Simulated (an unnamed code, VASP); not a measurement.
# Cross-check of H21C13 between VASP and the unnamed code

One calculation is typed for both programs; each brings its own data sets. How far apart do they land? Of the first pair: The structure shown is frame 60 of the unnamed code's trajectory.

Program: the unnamed code. Level of theory: plane waves, with VASP 6.6.1 beside it; PBE with D3(BJ). Results are calculated unless marked as measured.

## Step 1: The starting structure

The cell holds 204 atoms: 78 C and 126 H. Cell: a = 12.968 Å, b = 12.968 Å, c = 12.968 Å, α = 90.0°, β = 90.0°, γ = 90.0°. As first built, before any earlier steps moved the atoms or strained the cell (in the runner's words): 3 cis-polybutadiene chains of 6 units placed at random, at 0.81 g/cm^3; overlaps pushed apart, then 20 ps at 800 K with MMFF94 bonds, angles, torsions, charges and radii (Halgren, J. Comput. Chem. 17, 490 (1996)) in harmonic and 12-6 forms; charges of ions scaled by 0.8. Snapshot after 30 ps at 500 K and fixed volume.

## Step 2: unnamed code: dynamics, PBE with D3(BJ)

The unnamed code runs on its default PAW (the set named soft_2) files.

One frame of this run of dynamics is then solved in both programs, so the motion causes no difference.

input.yaml reads:

```yaml
crystal:
  lattice:
    - [12.96832, 0.0, 0.0]
    - [0.0, 12.96832, 0.0]
    - [0.0, 0.0, 12.96832]
  atoms:
    - { symbol: C, position: [0.91355, 0.43965, 0.99474] }
    - { symbol: C, position: [0.00539, 0.38601, 0.03359] }
    - { symbol: C, position: [0.98603, 0.30343, 0.11316] }
    - { symbol: C, position: [0.97072, 0.3241, 0.21267] }
    - { symbol: C, position: [0.97861, 0.42124, 0.27355] }
    - { symbol: C, position: [0.87278, 0.43659, 0.31987] }
    - { symbol: C, position: [0.81262, 0.49965, 0.24506] }
    - { symbol: C, position: [0.71559, 0.48495, 0.21155] }
    - { symbol: C, position: [0.64549, 0.41113, 0.25854] }
    - { symbol: C, position: [0.53805, 0.45967, 0.27868] }
    - { symbol: C, position: [0.46346, 0.38836, 0.3196] }
    - { symbol: C, position: [0.37267, 0.35958, 0.28031] }
    - { symbol: C, position: [0.31139, 0.41744, 0.19812] }
    - { symbol: C, position: [0.28955, 0.35394, 0.1015] }
    - { symbol: C, position: [0.32936, 0.40661, 0.01314] }
    - { symbol: C, position: [0.36841, 0.35298, 0.93182] }
    - { symbol: C, position: [0.37716, 0.24438, 0.92612] }
    - { symbol: C, position: [0.47201, 0.19312, 0.96967] }
    - { symbol: C, position: [0.57431, 0.24698, 0.96438] }
    - { symbol: C, position: [0.65006, 0.23478, 0.03106] }
    - { symbol: C, position: [0.64489, 0.15054, 0.11604] }
    - { symbol: C, position: [0.75648, 0.12659, 0.1531] }
    - { symbol: C, position: [0.75497, 0.14579, 0.26438] }
    - { symbol: C, position: [0.80326, 0.09299, 0.33524] }
    - { symbol: C, position: [0.88029, 0.00654, 0.32392] }
    - { symbol: C, position: [0.82225, 0.90276, 0.32922] }
    - { symbol: H, position: [0.85406, 0.38036, 0.98442] }
    - { symbol: H, position: [0.88742, 0.48889, 0.057] }
    - { symbol: H, position: [0.92361, 0.49463, 0.93503] }
    - { symbol: H, position: [0.06676, 0.43542, 0.05501] }
[... 168 atom lines left out ...]
    - { symbol: H, position: [0.78198, 0.87538, 0.84656] }
    - { symbol: H, position: [0.881, 0.88882, 0.04901] }
    - { symbol: H, position: [0.77036, 0.8391, 0.01146] }
    - { symbol: H, position: [0.8777, 0.69356, 0.0272] }
    - { symbol: H, position: [0.89564, 0.71757, 0.89442] }
    - { symbol: H, position: [0.98638, 0.76193, 0.98894] }
kpoints:
  mp_grid: { grid: [1, 1, 1] }
hamiltonian:
  xc: pbe
  dispersion: d3bj
scf:
  occupations: { method: fixed }
output:
  forces: true
md:
  timestep: 0.5
  n_steps: 180
  ensemble: nvt_langevin
  temperature: 500
  initial_velocities: maxwell_boltzmann
  seed: 4985
```

Started as:

```
dft run input.yaml --threads 4 --pin off --max-ram 8192MiB --backend cpu --events-out ev --progress --plain --runs-dir out
```

Numbers of over 12 decimals in the logs are rounded to 6 here.

What it wrote:

```text
Warning: md: disabling space-group detection — thermal motion breaks the input geometry's symmetry, so no spatial operation reduces the k-mesh or symmetrises the density; time reversal is kept, so that k and −k are solved as one point where they differ and the mesh holds both, and exact exchange and, on two spinor components, a DFT+U term hold to it where the run has them: on two components no moment then forms, and  [...]
Engine: dft, aarch64-unknown-linux-gnu
Pseudopotentials: kind: paw
Pseudopotential: C, paw, valence charge 4, recommended cutoff 420 eV (normal), C.paw
Pseudopotential: H, paw, valence charge 1, recommended cutoff 420 eV (normal), H.paw
Functional definition: PBE
  parameter kappa = 0.804
  parameter beta = 0.066725
  exchange = pbe_x(kappa = kappa, mu = beta*pi^2/3)
  correlation = pbe_c(beta = beta)
Crystal: 204 atoms, lattice volume = 2180.977 Å³
Basis set: ecut = 420 eV, 42691 PW (Γ), exchange–correlation on 180×180×180 points (8 copies of the dense FFT grid, shifted against one another)
Bands: 423, of which v1, the nominal top of the filled ones, is band 219 counted from 1 (218 counted from 0)
Symmetry: 1 space group operations
k-points: 1
Non-local potential: C, projectors of the file, l = 0: 2, l = 1: 2, l = 2: 1
Non-local potential: H, projectors of the file, l = 0: 2, l = 1: 1
PAW form: soft (Blöchl's): semilocal exchange-correlation on the pseudo side does not see the compensation charge
PAW one-centre angular grid: C, 110 points (default); XC on 64 Gauss nodes
PAW one-centre angular grid: H, 110 points (default); XC on 64 Gauss nodes
Initial density: superposition of atomic densities (neutral atoms: chi_scale 0, normalization atom), corrected by the library's trained network
Initial wavefunctions: pseudopotential atomic-orbital guess
Functional: x = pbe(κ = 0.804, μ = 0.219515), c = pbe(β = 0.066725)
SCF iter   1: F=—  HF=-21585.565159 eV  |F-HF|=—  |Δ(HF+E_count)|=         —  Δρ=4.60e-3  dr2=5.70e-1  ethr=1.77e-3  ⟨swp⟩=5.0  Hψ=1320  notcnv=0  defer=200
preconditioner: auto → Resta (q_TF=auto, 2.088 Å⁻¹)  ε∞=2.2  [insulator: Δε(μ)=4.073 eV  Ē_g=15.274 eV  n_scr=340 (ndim 8)  ℏωp=16.6 eV  f_vac=0.263  ε∞_Penn≈2.2]
SCF iter   2: F=—  HF=-21585.507266 eV  |F-HF|=—  |Δ(HF+E_count)|=   5.79e-2  Δρ=2.34e-3  dr2=1.31e-1  ethr=1.30e-4  ⟨swp⟩=3.0  Hψ=594  notcnv=0  defer=202
SCF iter   3: F=—  HF=-21585.535963 eV  |F-HF|=—  |Δ(HF+E_count)|=   2.87e-2  Δρ=9.23e-4  dr2=2.85e-2  ethr=3.00e-5  ⟨swp⟩=3.0  Hψ=417  notcnv=0  defer=63
automatic band count: iteration 3 solves 284 bands in place of 423: the levels show a gap, and the empty bands left out lie too high to hold charge; the band table lists the bands solved (type scf.n_extra_bands for more)
SCF iter   4: F=—  HF=-21585.536543 eV  |F-HF|=—  |Δ(HF+E_count)|=   5.80e-4  Δρ=3.68e-4  dr2=4.59e-3  ethr=6.52e-6  ⟨swp⟩=3.0  Hψ=440  notcnv=0  defer=63
SCF iter   5: F=—  HF=-21585.536890 eV  |F-HF|=—  |Δ(HF+E_count)|=   3.47e-4  Δρ=1.17e-4  dr2=5.21e-4  ethr=1.05e-6  ⟨swp⟩=2.0  Hψ=437  notcnv=0  defer=63
SCF iter   6: F=—  HF=-21585.536929 eV  |F-HF|=—  |Δ(HF+E_count)|=   3.84e-5  Δρ=5.20e-5  dr2=9.46e-5  ethr=1.19e-7  ⟨swp⟩=2.0  Hψ=408  notcnv=0  defer=63
SCF iter   7: F=—  HF=-21585.536948 eV  |F-HF|=—  |Δ(HF+E_count)|=   1.98e-5  Δρ=2.39e-5  dr2=1.75e-5  ethr=2.16e-8  ⟨swp⟩=2.0  Hψ=498  notcnv=0  defer=63
SCF iter   8: F=—  HF=-21585.536940 eV  |F-HF|=—  |Δ(HF+E_count)|=   8.34e-6  Δρ=6.38e-6  dr2=1.35e-6  ethr=4.00e-9  ⟨swp⟩=2.0  Hψ=435  notcnv=0  defer=63
SCF iter   9: F=—  HF=-21585.536939 eV  |F-HF|=—  |Δ(HF+E_count)|=   1.44e-6  Δρ=2.72e-6  dr2=2.73e-7  ethr=3.08e-10  ⟨swp⟩=2.0  Hψ=409  notcnv=0  defer=63
SCF iter  10: F=-21585.536938 eV  HF=-21585.536939 eV  |F-HF|=4.69e-8  |Δ(HF+E_count)|=   1.70e-7  Δρ=1.27e-6  dr2=5.18e-8  ethr=2.28e-11  ⟨swp⟩=4.0  Hψ=882  notcnv=0
SCF 1 converged in 10 iterations: F = -21585.536938 eV  dr2 = 5.18e-8
  greatest PAW one-centre occupation: 0.690 electrons in one spin orbital (limit 2), on the C atom at site 75 (counted from 0), in its partial waves of l = 0
md step     0: t =     0.00 fs  T =   497.5 K  F+E_penalty+E_count = -21585.53693849 eV  E_kin = 13.119890 eV  (10 SCF iters)
Initial density: handed on by an earlier stage of this run
Initial wavefunctions: those handed on with the density
iter 1 solved again at ethr=4.01e-5 eV; its pass at ethr=3.10e-3 eV (dr2=1.76e-1 eV) is discarded
[...]
atom  42  H     -0.23260009    -0.80427570     1.29629533
  atom  43  H      0.72000574    -1.19720885    -0.43301390
  atom  44  H     -0.03014040    -1.14043856     0.84950921
  atom  45  H     -1.17288111    -2.24287125     0.37282936
  atom  46  H     -3.39888109     0.62287791     1.46232178
  atom  47  H      0.32756921    -0.60648577    -0.04012390
  atom  48  H     -0.47067643    -2.49603816     0.21077984
  atom  49  H      1.12842528    -0.89714027     0.80215875
  atom  50  H     -0.50820565    -1.64668244     0.10913365
  atom  51  H     -0.53376996    -0.39765602     0.36556432
  atom  52  H      0.58252957     0.55568963     0.52503778
  atom  53  H     -0.48409757    -0.00959335     1.25209840
  atom  54  H     -0.76455564    -0.58183719    -0.08472361
  atom  55  H     -0.93368514    -0.23737282     1.72006637
  atom  56  H     -0.62219108     0.45844473    -0.29434822
  atom  57  H      1.16649401     0.99948610    -1.04680455
  atom  58  H      0.38453955     0.67090301     0.73222135
  atom  59  H      1.26745445     0.81779047     0.44467793
  atom  60  H      0.62371502     0.87973411    -0.31795189
  atom  61  H      1.60166466    -2.92993049    -0.80376441
  atom  62  H     -0.42315109    -0.36074493     0.12760535
  atom  63  H     -0.13420241     0.08050167    -0.37553676
  atom  64  H      0.61893529    -0.97718657    -0.98595469
  atom  65  H      0.21969106    -0.04039249     0.44959212
[...]
atom 197  H      0.71199929    -0.37886217    -0.07084949
  atom 198  H     -0.16253003     0.09010281    -0.56053532
  atom 199  H     -0.84412216    -0.11243751    -0.69444201
  atom 200  H      0.91669513     0.22041828     0.72428367
  atom 201  H     -1.57331987    -0.15152271     1.04745976
  atom 202  H      0.14263351     0.26008497     0.48232011
  atom 203  H      0.49021620     0.90343740     0.08074293
  atom 204  H      0.52764874     0.08093248    -0.66106411
  max |Σ_I F_I| component: 4.62e-5 eV/Å
--- MD trajectory: 180 steps, t = 0.0 → 90.0 fs ---
  final state: T = 535.8 K   F+E_penalty+E_count = -21586.17871271 eV   E_kin = 14.128842 eV
```

Wall time 33 min (4 threads of Arm Neoverse V2, shared host); peak memory 2.4 GiB.

## Step 3: VASP: single point, PBE with D3(BJ), pair 1

The same cell, functional and mesh now go to VASP, with its own data sets.

Lines of VASP's logs that name or quote its potential files are left out.

INCAR reads:

```
SYSTEM = H21C13
PREC = Accurate
ENCUT = 520
EDIFF = 1E-06
NELM = 120
ISMEAR = 0
SIGMA = 0.01
LREAL = Auto
ALGO = Normal
GGA = PE
IVDW = 12
NBANDS = 361
LORBIT = 11
LWAVE = .FALSE.
LCHARG = .FALSE.
ISIF = 2
LASPH = .TRUE.
GGA_COMPAT = .FALSE.
EFERMI = MIDGAP
```

POSCAR reads:

```
H21C13
1.0
   12.9683200000      0.0000000000      0.0000000000
    0.0000000000     12.9683200000      0.0000000000
    0.0000000000      0.0000000000     12.9683200000
C H
78 126
Direct
    0.9123001283      0.4392087795      0.9870206781
    0.0040329048      0.3859867739      0.0307672852
    0.9817077308      0.3078964739      0.1132606228
    0.9754154740      0.3248454696      0.2154558185
    0.9828566846      0.4295621946      0.2692715787
    0.8737060776      0.4609617900      0.3185994793
    0.8072980926      0.5132661748      0.2350882767
    0.7095522011      0.4959856018      0.2195118566
    0.6335901643      0.4215195183      0.2606505700
    0.5259200883      0.4677938237      0.2846706435
    0.4611931229      0.3791316069      0.3187845457
    0.3706108424      0.3485493880      0.2854494645
    0.3112508020      0.4182037457      0.2091481395
    0.2765431451      0.3696315328      0.1016631298
    0.3451719267      0.4068298746      0.0149441100
    0.3833958446      0.3555587771      0.9335596284
    0.3768568327      0.2405400237      0.9126702611
    0.4651489167      0.1840793565      0.9749759414
    0.5684545107      0.2373322065      0.9630006046
    0.6520582466      0.2330294132      0.0238658516
    0.6504928935      0.1449609510      0.0999358437
    0.7549705744      0.1191287692      0.1545381360
    0.7505289814      0.1437425973      0.2693872452
    0.8032728989      0.0933582762      0.3443699724
    0.8839695504      0.0098702068      0.3270277106
    0.8426457706      0.9001474362      0.3243982258
    0.4112868899      0.9267198835      0.7587181686
    0.5289274170      0.9419107487      0.7608618541
    0.5709991734      0.9731175665      0.6587052139
    0.6059535854      0.0702481123      0.6296343705
[... 168 atom lines left out ...]
    0.7952687781      0.8458612989      0.8368161797
    0.9123232616      0.8891514090      0.0405603810
    0.7791602922      0.8376335562      0.0165325964
    0.8700433055      0.6794557815      0.0260172482
    0.8794431353      0.6988491956      0.8922898263
    0.9901976509      0.7209260722      0.9777827814
```

KPOINTS reads:

```
Automatic mesh
0
Gamma
1 1 1
0 0 0
```

The projector-augmented-wave data sets are C and H (PBE family, release 64).

Started as:

```
export OMP_NUM_THREADS=3
mpirun -np 1 vasp_gam
```

What it wrote:

```text
[banner, memory and clock lines left out]
running    1 mpi-ranks, on    1 nodes
[...]
Offloading initialized ...    1 GPUs detected
[...]
LDA part: xc-table for (Slater+PW92), standard interpolation
 POSCAR, INCAR and KPOINTS ok, starting setup
[...]
entering main loop
       N       E                     dE             d eps       ncg     rms          rms(c)
DAV:   1     0.274159497613E+04    0.27416E+04   -0.21147E+05   730   0.109E+03
DAV:   2    -0.875350387514E+03   -0.36169E+04   -0.34188E+04   923   0.252E+02
DAV:   3    -0.125057386502E+04   -0.37522E+03   -0.37157E+03   916   0.811E+01
DAV:   4    -0.126167008818E+04   -0.11096E+02   -0.11058E+02   916   0.159E+01
[...]
DAV:  16    -0.114859694860E+04    0.15883E-04   -0.57474E-05   892   0.157E-02    0.944E-03
DAV:  17    -0.114859694281E+04    0.57913E-05   -0.14098E-05   908   0.828E-03    0.355E-03
DAV:  18    -0.114859694182E+04    0.98864E-06   -0.33655E-06   756   0.400E-03
   1 F= -.11586196E+04 E0= -.11586196E+04  d E =0.000000E+00
```

OUTCAR, selected parts (step 3):

```text
  FREE ENERGIE OF THE ION-ELECTRON SYSTEM (eV)
  ---------------------------------------------------
  free  energy   TOTEN  =     -1158.6195818922 eV

  energy  without entropy=    -1158.6195818922  energy(sigma->0) =    -1158.61958189
```

The run ends at a pressure of -1.66 GPa, with forces up to 5.7 eV/Å.

## Step 4: Comparison

Known differences besides the potentials themselves: fixed occupations in the unnamed code, narrow Gaussian smearing in VASP; the cutoff is 420 eV in the unnamed code and 520 eV in VASP (PREC = Accurate, projectors in real space). Total energies have different zeros and are not compared.

Forces on 10 of the 204 atoms, those with the largest forces and the largest differences (eV/Å; atoms numbered as in POSCAR):

```csv
atom,"unnamed code x, y, z","VASP x, y, z"
C12,"-1.036, -1.009, -0.471","-1.067, -1.023, -0.497"
C30,"-0.449, -4.611, -1.468","-0.445, -4.604, -1.484"
C32,"1.256, 1.940, 2.846","1.258, 1.942, 2.859"
C37,"-0.908, 0.714, 1.304","-0.951, 0.703, 1.311"
C38,"0.709, 2.135, 2.110","0.756, 2.143, 2.107"
C46,"3.430, 1.841, 3.099","3.454, 1.870, 3.112"
C62,"1.187, -3.666, 2.632","1.176, -3.650, 2.615"
C69,"2.661, 2.148, -1.235","2.650, 2.148, -1.250"
C77,"-0.230, 3.549, 0.193","-0.235, 3.566, 0.203"
H179,"-1.516, 5.008, -2.207","-1.517, 5.005, -2.204"
```

The forces differ by 13 meV/Å r.m.s., which is 1.2 % of the r.m.s. force of 1.080 eV/Å (both taken over all components).

## Step 5: unnamed code: dynamics, PBE with D3(BJ)

One frame of this run of dynamics is then solved in both programs, so the motion causes no difference.

The structure compared here is frame 120 of the unnamed code's trajectory.

This is the run of step 2 again, met here at its other cell.

## Step 6: VASP: single point, PBE with D3(BJ), pair 2

The same cell, functional and mesh now go to VASP, with its own data sets.

INCAR is that of step 3.

POSCAR reads:

```
H21C13
1.0
   12.9683200000      0.0000000000      0.0000000000
    0.0000000000     12.9683200000      0.0000000000
    0.0000000000      0.0000000000     12.9683200000
C H
78 126
Direct
    0.9029696985      0.4363248285      0.9783765361
    0.9967150718      0.3804887603      0.0269580023
    0.9779678478      0.3016659058      0.1123507131
    0.9679125746      0.3249688472      0.2151011079
    0.9813067537      0.4295930390      0.2638815205
    0.8811010216      0.4883824582      0.3078810517
    0.8035813428      0.5322971673      0.2345253664
    0.7034218773      0.5028176356      0.2150471302
    0.6351015398      0.4183348344      0.2548903790
    0.5280714850      0.4505363840      0.2956743819
    0.4553018433      0.3666550486      0.3130166436
    0.3643031634      0.3560060208      0.2691404901
    0.3056525440      0.4314359917      0.2057167004
    0.2753325026      0.3721299289      0.1005989982
    0.3577718625      0.3996739747      0.0205886345
    0.3946617604      0.3512791171      0.9340916942
    0.3841746656      0.2394219143      0.9068483813
    0.4658043602      0.1853902433      0.9730790110
    0.5649459606      0.2412186004      0.9625070942
    0.6480484751      0.2116850911      0.0116437596
    0.6514336475      0.1254210260      0.0875132631
    0.7532818438      0.1178178823      0.1588640626
    0.7459331664      0.1437503084      0.2736052164
    0.8133975719      0.1017787963      0.3428431748
    0.8853189927      0.0124611361      0.3222776736
    0.8497939594      0.9056917164      0.3187228569
    0.4040230346      0.9247304200      0.7655270690
    0.5246246237      0.9418259266      0.7680563095
    0.5652004269      0.9721922346      0.6612961432
    0.5997692839      0.0659915856      0.6421803287
[... 168 atom lines left out ...]
    0.7920840942      0.8562404382      0.8356980704
    0.9311846099      0.8672364655      0.0296260425
    0.7968264201      0.8316805878      0.0295103761
    0.8972711963      0.6599235676      0.0282226225
    0.8528783991      0.6713051498      0.9045736071
    0.9841367270      0.7005379263      0.9391347530
```

KPOINTS is that of step 3.

What it wrote:

```text
[... set-up lines as in an earlier step ...]
 entering main loop
       N       E                     dE             d eps       ncg     rms          rms(c)
DAV:   1     0.271581714045E+04    0.27158E+04   -0.21190E+05   738   0.109E+03
DAV:   2    -0.882719135426E+03   -0.35985E+04   -0.34038E+04   923   0.252E+02
DAV:   3    -0.125078634625E+04   -0.36807E+03   -0.36448E+03   916   0.805E+01
DAV:   4    -0.126150889456E+04   -0.10723E+02   -0.10687E+02   924   0.157E+01
[...]
DAV:  17    -0.114878652193E+04    0.57385E-05   -0.13944E-05   892   0.786E-03    0.370E-03
DAV:  18    -0.114878652057E+04    0.13633E-05   -0.33068E-06   748   0.387E-03    0.197E-03
DAV:  19    -0.114878652031E+04    0.25838E-06   -0.75887E-07   644   0.183E-03
   1 F= -.11587918E+04 E0= -.11587918E+04  d E =0.000000E+00
```

OUTCAR, selected parts (step 6):

```text
  FREE ENERGIE OF THE ION-ELECTRON SYSTEM (eV)
  ---------------------------------------------------
  free  energy   TOTEN  =     -1158.7917550699 eV

  energy  without entropy=    -1158.7917550699  energy(sigma->0) =    -1158.79175507
```

The run ends at a pressure of -1.59 GPa, with forces up to 5.0 eV/Å.

(Part 1 of 2 ends here.)

[Lines on the potential files, build, host, timing and source positions are cut from VASP's logs without a mark.]

[Logs are printed without paths, hosts, clocks, repeated set-up lines and the standing remarks that a program may print on its own settings, such as how far it seeks lower states.]

[Hosts, paths, dates, database ids (printed as entryN), source tags and the programs' standing remarks are cut or masked in the printed files.]

[VASP runs that did not converge can be left out without a line of their own.]

[The MMFF94 radii named for the starting cell were scaled by 0.96; in molecules described by MMFF94, hydrogen bound to N, O or S took a small fixed 12-6 site in their place.]
